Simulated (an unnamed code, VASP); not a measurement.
**BaS in two plane-wave programs**

Aim: how closely do two programs agree when they are given the same cell, functional and k mesh?

Main program and level: unnamed code; plane waves, with VASP 6.6.1 beside it; relaxation of cell and atoms at r2SCAN with rVV10.

### 1. Set-up

Symmetry: Fm-3m, No. 225, cubic system. The conventional cell has a = 6.388 Å, b = 6.388 Å, c = 6.388 Å, α = 90.00°, β = 90.00°, γ = 90.00°. Nearest to Ba lie 6 S at 3.19 Å. Nearest to S lie 6 Ba at 3.19 Å. Farther neighbours and most contacts between anions are not listed.

### 2. The unnamed code: relaxation of cell and atoms, r2SCAN with rVV10

The unnamed code runs on its default PAW (the set named soft_2) files.

The relaxed volume is the usual yardstick between codes: its relative difference is about their pressure difference at one cell divided by the bulk modulus.

The input, input.yaml:

```yaml
crystal:
  lattice:
    - [0.0, 3.19375, 3.19375]
    - [3.19375, 0.0, 3.19375]
    - [3.19375, 3.19375, 0.0]
  atoms:
    - { symbol: Ba, position: [0.0, 0.0, 0.0] }
    - { symbol: S, position: [0.5, 0.5, 0.5] }
hamiltonian:
  xc: r2scan
  pseudopotentials: { kind: paw }
  dispersion: rvv10
kpoints:
  mp_grid: { grid: [6, 6, 6] }
scf:
  occupations: { method: gaussian, width: 0.03 }
relax:
  f_tol: 0.01
  max_steps: 60
  cell: { stress_tol: 0.05 }
output:
  forces: true
  stress: true
  write_density: true
  write_potential: true
  elf: true
  volumetric_format: npy
```

Command:

```sh
$ dft run input.yaml --threads 4 --pin off --max-ram 9216MiB --backend cpu --events-out ev --progress --plain --runs-dir out
```

Numbers of over 12 decimals in the logs are rounded to 6 here.

Output:

```text
Engine: dft, aarch64-unknown-linux-gnu
Pseudopotentials: kind: paw
Pseudopotential: Ba, paw, valence charge 10, recommended cutoff 500 eV (meta_gga), Ba.paw
Pseudopotential: S, paw, valence charge 6, recommended cutoff 500 eV (meta_gga), S.paw
Functional definition: r2SCAN+rVV10
  parameter k0 = 0.174
  parameter k1 = 0.065
  parameter a1 = 4.9479
  exchange = r2scan_x(k0 = k0, k1 = k1, a1 = a1)
  correlation = r2scan_c + rvv10(11.95, 0.0093)
Crystal: 2 atoms, lattice volume = 65.153 Å³
Basis set: ecut = 500 eV, 1639 PW (Γ), exchange–correlation on 160×160×160 points (64 copies of the dense FFT grid, shifted against one another)
Bands: 12, of which v1, the nominal top of the filled ones, is band 8 counted from 1 (7 counted from 0)
Symmetry: 48 space group operations
Space group: Fm-3m (ITA 225), of the structure as read, at distance tolerance 4.0e-5 Å
k-points: 16 of 216
Non-local potential: Ba, projectors of the file, l = 0: 3, l = 1: 2, l = 2: 2, l = 3: 2
Non-local potential: S, projectors of the file, l = 0: 2, l = 1: 2, l = 2: 2
PAW form: soft (Blöchl's): semilocal exchange-correlation on the pseudo side does not see the compensation charge
rVV10 density: all electrons in the spheres
PAW frozen core: Ba, regenerated for the run's functional (the file was generated under x = pbe(κ = 0.804, μ = 0.219515), c = pbe(β = 0.066725))
PAW frozen core: S, regenerated for the run's functional (the file was generated under x = pbe(κ = 0.804, μ = 0.219515), c = pbe(β = 0.066725))
PAW one-centre angular grid: Ba, 302 points (default); XC on 160 Gauss nodes
PAW one-centre angular grid: S, 302 points (default); XC on 160 Gauss nodes
Initial density: superposition of atomic densities (neutral atoms: chi_scale 0, normalization atom), corrected by the library's trained network
Initial wavefunctions: pseudopotential atomic-orbital guess
Functional: x = r2scan, c = r2scan + rvv10(b = 11.95, C = 0.0093); τ floored in thin density (d = 2e-4 eV/Å³)
SCF iter   1: F=—  HF=-6872.328991 eV  |F-HF|=—  |Δ(HF+E_count)|=         —  Δρ=4.04e-3  dr2=1.05e-2  dr2_τ=4.95e-3  ethr=1.77e-3  ⟨swp⟩=9.2  Hψ=1574  notcnv=0
preconditioner: auto → none  [insulator: Δε(μ)=2.508 eV  Ē_g=12.627 eV  σ=0.030 eV  W_gap=1.00  n_scr=14 (ndim 8)  ℏωp=17.2 eV  f_vac=0.000  D(μ)=0.00/eV (n_scr^D=0)  ε∞_Penn≈2.9]
SCF iter   2: F=—  HF=-6872.380578 eV  |F-HF|=—  |Δ(HF+E_count)|=   5.16e-2  Δρ=1.66e-3  dr2=1.08e-3  dr2_τ=1.45e-4  ethr=6.56e-5  ⟨swp⟩=2.9  Hψ=563  notcnv=0
SCF iter   3: F=—  HF=-6872.380677 eV  |F-HF|=—  |Δ(HF+E_count)|=   9.99e-5  Δρ=4.22e-4  dr2=6.44e-5  dr2_τ=7.07e-6  ethr=6.74e-6  ⟨swp⟩=2.1  Hψ=359  notcnv=0
SCF iter   4: F=—  HF=-6872.380725 eV  |F-HF|=—  |Δ(HF+E_count)|=   4.78e-5  Δρ=1.60e-4  dr2=3.00e-5  dr2_τ=2.16e-6  ethr=4.03e-7  ⟨swp⟩=2.8  Hψ=313  notcnv=0
SCF iter   5: F=—  HF=-6872.380717 eV  |F-HF|=—  |Δ(HF+E_count)|=   8.12e-6  Δρ=2.91e-5  dr2=3.95e-7  dr2_τ=2.88e-8  ethr=1.88e-7  ⟨swp⟩=2.0  Hψ=241  notcnv=0
SCF iter   6: F=-6872.380718 eV  HF=-6872.380718 eV  |F-HF|=2.18e-8  |Δ(HF+E_count)|=   6.67e-7  Δρ=5.60e-6  dr2=1.77e-8  dr2_τ=6.59e-10  ethr=6.25e-10  ⟨swp⟩=8.8  Hψ=1180  notcnv=0
SCF 1 converged in 6 iterations: F = -6872.380718 eV  dr2 = 1.77e-8
  greatest PAW one-centre occupation: 0.949 electrons in one spin orbital (limit 2), on the Ba atom at site 0 (counted from 0), in its partial waves of l = 0
relax step   1: F+E_penalty+E_count = -6872.38071790 eV  Δ(F+E_penalty+E_count) = +0.000e0 eV  max|allowed force component| = 3.961e-30 eV/Å  Δτ_max = 0.0000 Å  P = +0.092 GPa  Ω = 65.153 Å³  (6 SCF iters, dr2 threshold 1.00e-7 eV, accepted)
[...]
relax step   2: F+E_penalty+E_count = -6872.38073923 eV  Δ(F+E_penalty+E_count) = -2.133e-5 eV  max|allowed force component| = 1.775e-30 eV/Å  Δτ_max = 0.0000 Å  P = -0.035 GPa  Ω = 65.329 Å³  energy of the carried Pulay correction = -9.559e-6 eV  (4 SCF iters, dr2 threshold 2.09e-8 eV, accepted)
[...]
relax step   3: F+E_penalty+E_count = -6872.38075309 eV  Δ(F+E_penalty+E_count) = -1.386e-5 eV  max|allowed force component| = 2.514e-30 eV/Å  Δτ_max = 0.0000 Å  P = -0.035 GPa  Ω = 65.329 Å³  stress off target by 3.50e-2 GPa  SCF on the basis re-selected at this cell (its energy is not comparable with the rows above)  (6 SCF iters)
basis re-selected at this cell: Δ(F+E_penalty+E_count) = -1.386e-5 eV, ΔP = -0.000 GPa vs the last step (what re-selecting the basis moved, of the pressure what is left beyond the Pulay correction that the steps carried, after the strain that the cell walked since its last selection, with what the two solves' SCF thresholds leave and, on support functions, any second-order correction that the steps lacked; it is no m [...]
SCF converged after 6 iterations
Free energy (F): -6872.380753 eV
Harris-Foulkes:  -6872.380753 eV  (|F-HF|=0.00e0)
Internal energy: -6872.380753 eV  (E = F + TS)
E sigma→0 (E₀):  -6872.380753 eV
Fermi energy:    6.759037 eV
--- Per-component energies (eV) ---
  E_band       = -59.587890
  E_kinetic    = 276.055367
  E_local      = -401.168982  (includes V_loc(G=0)·N_el)
  E_nonlocal   = 83.703137
  E_hartree    = 127.042336
  E_xc         = -247.465917
  E_vxc        = -243.603728  (∫ρ·V_xc dr)
  E_paw        = -5861.035649  (= ΣΔE_a)
  E_vpaw       = -40.318631  (= ΣTr[D̂ρ^β])
  E_aug_tail   = 0.000000  (compensation charges beyond the density's cutoff)
  E_vtau       = 11.660263  (kinetic-family band-sum trace: ∫τ·v_τ [+ j·A + Jᵃ·Aᵃ] dr)
  E_ewald      = -849.471695
  E_core_change = -0.039351  (= ΣΔE_core)
  E_smearing   = -0.000000  (= −TS)
  E_closure    = 0.000000  (closes the sum)
  Σ components = -6872.380753   (vs F -6872.380753, Δ=0.00e0)
--- Forces (eV/Å), atoms counted from 1 ---
  atom   1  Ba    -0.00000000     0.00000000     0.00000000
  atom   2  S      0.00000000     0.00000000    -0.00000000
  max |Σ_I F_I| component: 3.91e-30 eV/Å
--- Stress (GPa, compression-positive) ---
       -0.034976       0.000000      -0.000000
       -0.000000      -0.034976      -0.000000
       -0.000000      -0.000000      -0.034976
  P = ⅓ Tr σ = -0.0350 GPa (-0.350 kbar)
--- Band table (eV; the first three rows and the last of 16) ---
  k-point 0: bands = [... 4 lower, -5.2191, 5.5080, 5.5080, 5.5080, 9.7285, 9.8719, 9.8719, 9.8719]
  k-point 1: bands = [... 4 lower, -4.6697, 4.9052, 5.1974, 5.1974, 9.8586, 10.2735, 10.2735, 10.6697]
  k-point 2: bands = [... 4 lower, -4.0904, 4.0210, 4.7024, 4.7024, 10.3430, 11.3626, 11.3626, 12.0999]
  k-point 15: bands = [... 4 lower, -4.6423, 4.6685, 5.0407, 5.1792, 9.0868, 11.4388, 12.3803, 13.1760]
--- Relaxed structure (2 steps of the walk, 2 accepted, 1 SCFs on fresh bases) ---
  F+E_penalty+E_count = -6872.38075309 eV   max|allowed force component| = 2.514e-30 eV/Å   (the final SCF, on the basis selected at the relaxed cell)
  cell:  # Å, volume = 65.3291 Å³
    - [0, 3.196629, 3.196629]
    - [3.196629, 0, 3.196629]
    - [3.196629, 3.196629, 0]
  atoms:
    - { symbol: Ba, position: [0, 0, 0] }
    - { symbol: S, position: [0.5, 0.5, 0.5] }
```

It took 4.7 s on 4 threads of Arm Neoverse V2, shared host; peak memory 0.62 GiB.

(Part 1 of 2 ends here.)

[Lines on the potential files, build, host, timing and source positions are cut from VASP's logs without a mark.]

[Logs are printed without paths, hosts, clocks, repeated set-up lines and the standing remarks that a program may print on its own settings, such as how far it seeks lower states.]

[Hosts, paths, dates, database ids (printed as entryN), source tags and the programs' standing remarks are cut or masked in the printed files.]
